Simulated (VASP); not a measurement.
Li$_{2}$Se (antifluorite): the formation energy from VASP (plane waves, PAW) at several levels of theory. The references are the elements' solids at the same level; no temperature or zero-point terms are added.

```tsv
level	formation energy (eV/atom)	error against measurement (eV/atom)
optB88-vdW	-1.360	+0.09
vdW-DF2	-1.409	+0.04
r2SCAN	-1.455	-0.00
```

Measured: -1.450 eV/atom at 298 K (as given by Yubo Zhang et al., npj Computational Materials (2018), doi:10.1038/s41524-018-0065-z).

The cell of the optB88-vdW run:

```
Li2Se
1.0
    0.00000     2.99782     2.99782
    2.99782     0.00000     2.99782
    2.99782     2.99782     0.00000
Li Se
2 1
Direct
  0.25000   0.25000   0.25000
  0.75000   0.75000   0.75000
  0.00000   0.00000   0.00000
```

Only levels that ran to the end are used. Left out are those held back, those with too coarse a band path, GW runs whose mesh misses a band edge, hybrids' fits of cells that aren't cubic and levels without matching references; a question may draw on a part of the rest.
